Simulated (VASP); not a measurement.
# YIn (P4mm) in VASP: further runs

The runs below take YIn through single point, with PBEsol+D4.

Everything below comes from runs of VASP 6.6.1. Logs are shortened: lines on timing, memory, paths and dates and some standing lists are left out, and cuts for length are marked.

**1. The cell of the first run**

Symmetry: P4mm, No. 99, tetragonal system. Conventional cell: a = 3.810 Å, b = 3.810 Å, c = 3.810 Å, α = 90.00°, β = 90.00°, γ = 90.00°. Within 4.3 Å of Y (site symmetry 4mm) lie 8 In at 3.29 to 3.31 Å and 6 Y at 3.81 Å. In (site symmetry 4mm) has 8 Y at 3.29 to 3.31 Å and 6 In at 3.81 Å within 4.3 Å.

**2. Single point, PBEsol+D4**

The input, INCAR:

```
ALGO     = Normal         # electronic algorithm
EDIFF    = 1E-6           # SCF threshold, eV
ENCUT    = 520            # plane-wave cutoff, eV
GGA      = PS             # functional
ISIF     = 2              # what is computed and relaxed
ISMEAR   = -1             # smearing method
IVDW     = 13             # dispersion correction
LASPH    = True           # aspherical terms in the spheres
LCHARG   = True           # write CHGCAR
LELF     = True           # ELF
LREAL    = False          # projectors in reciprocal space
LVHAR    = True         
LWAVE    = False          # write WAVECAR
NBANDS   = 19             # bands
NELM     = 60             # most SCF steps
PREC     = Accurate       # precision mode
SIGMA    = 0.15           # smearing width, eV
```

The input, KPOINTS:

```
k-points
0
Gamma
  6 6 6
```

The input, POSCAR:

```
YIn
1.0
    3.8100000000      0.0000000000      0.0000000000
    0.0000000000      3.8100000000      0.0000000000
    0.0000000000      0.0000000000      3.8100000000
Y In
1 1
Direct
    0.5000000000      0.5000000000      0.5026246719
    0.0000000000      0.0000000000      0.0000000000
```

Potentials or basis: VASP PAW PBE potentials, release 64 (Y_sv, In_d).

Command:

```bash
$ cat potpaw_PBE.64/Y_sv/POTCAR potpaw_PBE.64/In_d/POTCAR > POTCAR
$ mpirun -np 1 vasp_std > vasp.out
```

OUTCAR:

```text
EDIFF = 1E-6
   ENCUT = 520
   GGA = PS
   ISIF = 2
   ISMEAR = -1
   IVDW = 13
   LASPH = True
   LREAL = False
   NELM = 60
   PREC = Accurate

 ion  position               nearest neighbor table
   1  0.500  0.500  0.503-   2 3.29   2 3.29   2 3.29   2 3.29   2 3.31   2 3.31   2 3.31   2 3.31

   2  0.000  0.000  0.000-   1 3.29   1 3.29   1 3.29   1 3.29   1 3.31   1 3.31   1 3.31   1 3.31

  LATTYP: Found a simple cubic cell.
 ALAT       =     3.8100000000

  Lattice vectors:

 A1 = (   3.8100000000,   0.0000000000,   0.0000000000)
 A2 = (   0.0000000000,   3.8100000000,   0.0000000000)
 A3 = (   0.0000000000,   0.0000000000,   3.8100000000)

Analysis of symmetry for initial positions (statically):
=====================================================================
 Subroutine PRICEL returns:
 Original cell was already a primitive cell.

 Routine SETGRP: Setting up the symmetry group for a
 simple cubic supercell.

 Subroutine GETGRP returns: Found  8 space group operations
 (whereof  8 operations were pure point group operations)
 out of a pool of 48 trial point group operations.

The static configuration has the point symmetry C_4v.

Analysis of symmetry for dynamics (positions and initial velocities):
=====================================================================
 Subroutine PRICEL returns:
 Original cell was already a primitive cell.

 Routine SETGRP: Setting up the symmetry group for a
 simple cubic supercell.

 Subroutine GETGRP returns: Found  8 space group operations
 (whereof  8 operations were pure point group operations)
 out of a pool of 48 trial point group operations.

The dynamic configuration has the point symmetry C_4v.

 Subroutine INISYM returns: Found  8 space group operations
 (whereof  8 operations are pure point group operations),
 and found     1 'primitive' translations

----------------------------------------------------------------------------------------

                                     Primitive cell

  volume of cell :      55.3063

  direct lattice vectors                    reciprocal lattice vectors
     3.810000000  0.000000000  0.000000000     0.262467192  0.000000000  0.000000000
     0.000000000  3.810000000  0.000000000     0.000000000  0.262467192  0.000000000
     0.000000000  0.000000000  3.810000000     0.000000000  0.000000000  0.262467192

  length of vectors
     3.810000000  3.810000000  3.810000000     0.262467192  0.262467192  0.262467192

  position of ions in fractional coordinates (direct lattice)
     0.500000000  0.500000000  0.502624672
     0.000000000  0.000000000  0.000000000

  ion indices of the primitive-cell ions
   primitive index   ion index
                 1           1
                 2           2

----------------------------------------------------------------------------------------

 KPOINTS: k-points

Automatic generation of k-mesh.
 Grid dimensions read from file:
 generate k-points for:    6    6    6

 Generating k-lattice:

  Cartesian coordinates                     Fractional coordinates (reciprocal lattice)
     0.043744532  0.000000000  0.000000000     0.166666667  0.000000000  0.000000000
     0.000000000  0.043744532  0.000000000     0.000000000  0.166666667  0.000000000
     0.000000000  0.000000000  0.043744532     0.000000000  0.000000000  0.166666667

  Length of vectors
     0.043744532  0.043744532  0.043744532

  Shift w.r.t. Gamma in fractional coordinates (k-lattice)
     0.000000000  0.000000000  0.000000000

 Subroutine IBZKPT returns following result:
 ===========================================

 Found     40 irreducible k-points:

 Following reciprocal coordinates:
            Coordinates               Weight
  0.000000  0.000000  0.000000      1.000000
  0.166667  0.000000  0.000000      4.000000
  0.000000  0.000000  0.166667      2.000000
  0.333333  0.000000  0.000000      4.000000
  0.000000  0.000000  0.333333      2.000000
  0.500000  0.000000  0.000000      2.000000
[... 16 lines left out ...]
  0.166667  0.166667  0.166667      8.000000
  0.333333  0.166667  0.166667     16.000000
 [... further k-points ...]
   k-points           NKPTS =     40   k-points in BZ     NKDIM =     40   number of bands    NBANDS=     19
   number of dos      NEDOS =    301   number of ions     NIONS =      2
   total plane-waves  NPLWV =  21952
   dimension x,y,z NGX =    28 NGY =   28 NGZ =   28
   dimension x,y,z NGXF=    56 NGYF=   56 NGZF=   56
   ions per type =               1   1
   NGX,Y,Z   is equivalent  to a cutoff of  12.22, 12.22, 12.22 a.u.
   NGXF,Y,Z  is equivalent  to a cutoff of  24.44, 24.44, 24.44 a.u.
 SYSTEM =  unknown system
   PREC   = accura    normal or accurate (medium, high low for compatibility)
   ISTART =      0    job   : 0-new  1-cont  2-samecut
   ICHARG =      2    charge: 1-file 2-atom 10-const
   ISPIN  =      1    spin polarized calculation?
   LNONCOLLINEAR =      F non collinear calculations
   LSORBIT =      F    spin-orbit coupling
   LASPH  =      T    aspherical Exc in radial PAW
   ENCUT  =  520.0 eV  38.22 Ry    6.18 a.u.   7.08  7.08  7.08*2*pi/ulx,y,z
   NELM   =     60;   NELMIN=  2; NELMDL= -5     # of ELM steps
   EDIFF  = 0.1E-05   stopping-criterion for ELM
   LREAL  =      F    real-space projection
   EDIFFG = 0.1E-04   stopping-criterion for IOM
   NSW    =      0    number of steps for IOM
   IBRION =     -1    ionic relax: 0-MD 1-quasi-New 2-CG
   NFREE  =      0    steps in history (QN), initial steepest desc. (CG)
   ISIF   =      2    stress and relaxation
   ISYM   =      2    0-nonsym 1-usesym 2-fastsym
   POTIM  = 0.5000    time-step for ionic-motion
   TEBEG  =    0.0;   TEEND  =   0.0 temperature during run
   PSTRESS=    0.0 pullay stress
   NELECT =      24.0000    total number of electrons
   NUPDOWN=      -1.0000    fix difference up-down
   EMIN   =  10.00;   EMAX   =-10.00  energy-range for DOS
   EFERMI =   0.00;   METHOD = LEGACY
   ISMEAR =    -1;   SIGMA  =   0.15  broadening in eV -4-tet -1-fermi 0-gaus
   EFERMI_NEDOS =   21; number of points for ismear=-14 and -15
   IALGO  =     38    algorithm
   IMIX   =      4    mixing-type and parameters
     AMIX     =   0.40;   BMIX     =  1.00
     AMIX_MAG =   1.60;   BMIX_MAG =  1.00
  volume/ion in A,a.u.               =      27.65       186.61
  Fermi-wavevector in a.u.,A,eV,Ry     =   1.239425  2.342174 20.900922  1.536174
  Thomas-Fermi vector in A             =   2.373909
   LORBIT       =      0    0 simple, 1 ext, 2 COOP (PROOUT), +10 PAW based schemes
   GGA     = PS    functional components
   LHFCALC =     F    Hartree Fock is set to
   AEXX    =    0.0000 exact exchange contribution
   IVDW    =    13    specifies the selected vdW correction
   LEPSILON=     F    determine dielectric tensor
   LRPA    =     F    only Hartree local field effects (RPA)
 non-spin polarized calculation
  energy-cutoff  :      520.00
  volume of cell :       55.31
 maximum number of plane-waves:      1503
   NGX = 15   NGY = 15   NGZ = 15

 number of electron      23.9999988 magnetization

 Free energy of the ion-electron system (eV)
  ---------------------------------------------------
  ext. energy  EPLUGINS =         0.00000000
  ---------------------------------------------------
  free energy    TOTEN  =       -10.88161559 eV

  energy without entropy =      -10.77679533  energy(sigma->0) =      -10.82920546

 E-fermi :   5.5052     XC(G=0): -10.2055

 val. band max:        5.3320660704   @ k =   0.0000   0.0000   0.1667
 cond. band min:       5.5473776764   @ k =   0.3333   0.0000   0.0000
 fundamental gap:      0.2153116061
 Fermi energy:         5.5051893240

 k-point     1 :       0.0000    0.0000    0.0000
  band No.  band energies     occupation
      1     -37.4869      2.00000
      2     -17.4200      2.00000
      3     -17.4200      2.00000
      4     -17.4200      2.00000
      5      -8.7859      2.00000
      6      -8.7859      2.00000
[... 11 lines left out ...]
     18       8.8321      0.00000
     19      11.5776      0.00000

 k-point     2 :       0.1667    0.0000    0.0000
  band No.  band energies     occupation
      1     -37.4843      2.00000
      2     -17.4677      2.00000
      3     -17.4167      2.00000
      4     -17.4167      2.00000
      5      -8.7828      2.00000
      6      -8.7564      2.00000
[... 11 lines left out ...]
     18      10.1570      0.00000
     19      12.7388      0.00000

 k-point     3 :       0.0000    0.0000    0.1667
  band No.  band energies     occupation
      1     -37.4843      2.00000
      2     -17.4677      2.00000
      3     -17.4167      2.00000
      4     -17.4167      2.00000
      5      -8.7828      2.00000
      6      -8.7564      2.00000
[... 11 lines left out ...]
     18      10.1569      0.00000
     19      12.7390      0.00000

 k-point     4 :       0.3333    0.0000    0.0000
  band No.  band energies     occupation
      1     -37.4791      2.00000
      2     -17.5613      2.00000
      3     -17.4100      2.00000
      4     -17.4100      2.00000
      5      -8.7767      2.00000
      6      -8.7255      2.00000
[... 11 lines left out ...]
     18      11.9045      0.00000
     19      12.5392      0.00000

 k-point     5 :       0.0000    0.0000    0.3333
  band No.  band energies     occupation
      1     -37.4791      2.00000
      2     -17.5613      2.00000
      3     -17.4100      2.00000
      4     -17.4100      2.00000
      5      -8.7767      2.00000
      6      -8.7254      2.00000
[... 11 lines left out ...]
     18      11.9042      0.00000
     19      12.5388      0.00000
[... 334 lines left out ...]
      2     -17.5772      2.00000
      3     -17.5772      2.00000
      4     -17.3874      2.00000
      5      -8.8005      2.00000
      6      -8.7496      2.00000
[... 11 lines left out ...]
     18      10.7353      0.00000
     19      10.8908      0.00000

 k-point    22 :       0.0000    0.5000    0.5000
  band No.  band energies     occupation
      1     -37.4664      2.00000
      2     -17.5772      2.00000
      3     -17.5772      2.00000
      4     -17.3874      2.00000
      5      -8.8005      2.00000
      6      -8.7497      2.00000
[... 11 lines left out ...]
     18      10.7344      0.00000
     19      10.8908      0.00000

 k-point    23 :       0.1667    0.1667    0.1667
  band No.  band energies     occupation
      1     -37.4792      2.00000
      2     -17.4637      2.00000
      3     -17.4563      2.00000
      4     -17.4563      2.00000
      5      -8.7384      2.00000
      6      -8.7384      2.00000
[... 11 lines left out ...]
     18      10.1872      0.00000
     19      14.9126      0.00000

 k-point    24 :       0.3333    0.1667    0.1667
  band No.  band energies     occupation
      1     -37.4740      2.00000
      2     -17.5490      2.00000
      3     -17.4504      2.00000
      4     -17.4491      2.00000
      5      -8.7476      2.00000
      6      -8.7352      2.00000
[... 11 lines left out ...]
     18      11.7179      0.00000
     19      13.0622      0.00000

 [... further k-points ...]

------------------------ aborting loop because EDIFF is reached ----------------------------------------

  DFT-D4 for vdW energy calculation

  Edisp (eV):   -0.36264

  FORCE on cell =-STRESS in cart. coord.  units (eV):
  Direction    XX          YY          ZZ          XY          YZ          ZX
  --------------------------------------------------------------------------------------
  -------------------------------------------------------------------------------------
  Total      -1.81294    -1.81294    -1.81330     0.00000    -0.00000    -0.00000
  in kB     -52.51928   -52.51928   -52.52961     0.00000    -0.00000    -0.00000
  external pressure =      -52.52 kB  Pullay stress =        0.00 kB

 VOLUME and BASIS-vectors are now :
 -----------------------------------------------------------------------------
  energy-cutoff  :      520.00
  volume of cell :       55.31
      direct lattice vectors                 reciprocal lattice vectors
     3.810000000  0.000000000  0.000000000     0.262467192  0.000000000  0.000000000
     0.000000000  3.810000000  0.000000000     0.000000000  0.262467192  0.000000000
     0.000000000  0.000000000  3.810000000     0.000000000  0.000000000  0.262467192

 POSITION                                       TOTAL-FORCE (eV/Angst)
 -----------------------------------------------------------------------------------
      1.90500      1.90500      1.91500        -0.000000     -0.000000     -0.023600
      0.00000      0.00000      0.00000         0.000000      0.000000      0.023600
 -----------------------------------------------------------------------------------
    total drift:                                0.000000      0.000000      0.000063

  FREE ENERGIE OF THE ION-ELECTRON SYSTEM (eV)
  ---------------------------------------------------
  free  energy   TOTEN  =       -11.2442575043 eV

  energy  without entropy=      -11.1394372396  energy(sigma->0) =      -11.19184737
```

It took 28 s on 1 thread of AMD EPYC 7R13 (Zen 3), shared host; peak memory 0.17 GiB.

Results:

| Item | Value |
| --- | --- |
| Free energy | -11.2443 eV |
| Pressure | -5.3 GPa |
| Largest force | 0.024 eV/Å |
| Band gap on the k mesh | zero (bands 12 and 13 overlap by 2.52 eV) |
| Dispersion energy per atom | -0.181 eV |

Forces in eV/Å, atoms in the order of the input:
```
Y    0.000  0.000 -0.024
In   0.000  0.000  0.024
```

Levels at points of the mesh, in eV from the Fermi level:
| k point | band 8 | band 9 | band 10 | band 11 | band 12 | band 13 | band 14 | band 15 | band 16 | band 17 |
| --- | --- | --- | --- | --- | --- | --- | --- | --- | --- | --- |
| (0.00, 0.00, 0.00) | -14.22 | -14.22 | -7.87 | -0.27 | -0.27 | 2.86 | 2.86 | 2.86 | 3.33 | 3.33 |
| (0.50, 0.00, 0.00) | -14.21 | -14.17 | -5.65 | -3.99 | 0.16 | 0.65 | 0.65 | 3.38 | 4.36 | 6.46 |
| (0.00, 0.00, 0.50) | -14.21 | -14.17 | -5.65 | -3.99 | 0.16 | 0.65 | 0.65 | 3.38 | 4.36 | 6.46 |
| (0.50, 0.50, 0.00) | -14.23 | -14.11 | -5.12 | -1.44 | -1.44 | -0.41 | 2.09 | 2.09 | 4.47 | 4.48 |
| (0.00, 0.50, 0.50) | -14.23 | -14.11 | -5.12 | -1.44 | -1.44 | -0.41 | 2.09 | 2.09 | 4.47 | 4.48 |
| (0.50, 0.50, 0.50) | -14.11 | -14.11 | -2.64 | -2.35 | -2.35 | -2.35 | 3.55 | 3.55 | 3.55 | 4.59 |

Caveat: the cell stands under tension; the PAW data sets were made with another functional, which shifts forces and pressure a little; spin-orbit coupling is left out, which moves the levels of the heavy elements.

**3. Single point, PBEsol+D4**

The input, INCAR:

```
ALGO = Normal
EDIFF = 1E-6
ENCUT = 520
GGA = PS
ISIF = 2
ISMEAR = -1
IVDW = 13
LASPH = True
LCHARG = True
LELF = True
LREAL = False
LVHAR = True
LWAVE = False
NBANDS = 19
NELM = 60
PREC = Accurate
SIGMA = 0.15
```

KPOINTS is that of step 2.

Changes to POSCAR since step 2:

```diff
@@ -8,3 +8,3 @@
 Direct
-    0.5000000000      0.5000000000      0.5026246719
+    0.5000000000      0.5000000000      0.5052493438
     0.0000000000      0.0000000000      0.0000000000
```

Potentials or basis: VASP PAW PBE potentials, release 64 (Y_sv, In_d).

Command:

```bash
$ cat potpaw_PBE.64/Y_sv/POTCAR potpaw_PBE.64/In_d/POTCAR > POTCAR
$ mpirun -np 1 vasp_std > vasp.out
```

OUTCAR:

```text
EDIFF = 1E-6
   ENCUT = 520
   GGA = PS
   ISIF = 2
   ISMEAR = -1
   IVDW = 13
   LASPH = True
   LREAL = False
   NELM = 60
   PREC = Accurate

 ion  position               nearest neighbor table
   1  0.500  0.500  0.505-   2 3.29   2 3.29   2 3.29   2 3.29   2 3.31   2 3.31   2 3.31   2 3.31

   2  0.000  0.000  0.000-   1 3.29   1 3.29   1 3.29   1 3.29   1 3.31   1 3.31   1 3.31   1 3.31

  LATTYP: Found a simple cubic cell.
 ALAT       =     3.8100000000

  Lattice vectors:

[... 715 lines left out ...]

  DFT-D4 for vdW energy calculation

  Edisp (eV):   -0.36264

  FORCE on cell =-STRESS in cart. coord.  units (eV):
  Direction    XX          YY          ZZ          XY          YZ          ZX
  --------------------------------------------------------------------------------------
  -------------------------------------------------------------------------------------
  Total      -1.81126    -1.81126    -1.81267     0.00000     0.00000     0.00000
  in kB     -52.47067   -52.47067   -52.51162     0.00000     0.00000     0.00000
  external pressure =      -52.48 kB  Pullay stress =        0.00 kB

 VOLUME and BASIS-vectors are now :
 -----------------------------------------------------------------------------
  energy-cutoff  :      520.00
  volume of cell :       55.31
      direct lattice vectors                 reciprocal lattice vectors
     3.810000000  0.000000000  0.000000000     0.262467192  0.000000000  0.000000000
     0.000000000  3.810000000  0.000000000     0.000000000  0.262467192  0.000000000
     0.000000000  0.000000000  3.810000000     0.000000000  0.000000000  0.262467192

 POSITION                                       TOTAL-FORCE (eV/Angst)
 -----------------------------------------------------------------------------------
      1.90500      1.90500      1.92500        -0.000000      0.000000     -0.047209
      0.00000      0.00000      0.00000         0.000000     -0.000000      0.047209
 -----------------------------------------------------------------------------------
    total drift:                                0.000000     -0.000000      0.000096

  FREE ENERGIE OF THE ION-ELECTRON SYSTEM (eV)
  ---------------------------------------------------
  free  energy   TOTEN  =       -11.2439039753 eV

  energy  without entropy=      -11.1391066916  energy(sigma->0) =      -11.19150533
```

Run time: 28 s. Hardware: 1 thread of AMD EPYC 7R13 (Zen 3), shared host; peak memory 0.17 GiB.

Results:

| Item | Value |
| --- | --- |
| Free energy | -11.2439 eV |
| Pressure | -5.2 GPa |
| Largest force | 0.047 eV/Å |
| Band gap on the k mesh | zero (bands 12 and 13 overlap by 2.51 eV) |
| Dispersion energy per atom | -0.181 eV |

Forces in eV/Å, atoms in the order of the input:
```
Y    0.000  0.000 -0.047
In   0.000  0.000  0.047
```

Levels at points of the mesh, in eV from the Fermi level:
```tsv
k point	band 8	band 9	band 10	band 11	band 12	band 13	band 14	band 15	band 16	band 17
(0.00, 0.00, 0.00)	-14.22	-14.22	-7.87	-0.27	-0.27	2.86	2.86	2.86	3.33	3.33
(0.50, 0.00, 0.00)	-14.21	-14.17	-5.65	-3.99	0.16	0.65	0.65	3.38	4.36	6.46
(0.00, 0.00, 0.50)	-14.21	-14.17	-5.65	-3.99	0.16	0.65	0.65	3.38	4.36	6.46
(0.50, 0.50, 0.00)	-14.23	-14.11	-5.12	-1.44	-1.44	-0.41	2.09	2.09	4.47	4.48
(0.00, 0.50, 0.50)	-14.23	-14.11	-5.12	-1.44	-1.44	-0.41	2.09	2.09	4.47	4.48
(0.50, 0.50, 0.50)	-14.11	-14.11	-2.65	-2.35	-2.35	-2.35	3.55	3.55	3.55	4.59
```

Caveat: the cell stands under tension; the PAW data sets were made with another functional, which shifts forces and pressure a little; spin-orbit coupling is left out, which moves the levels of the heavy elements.
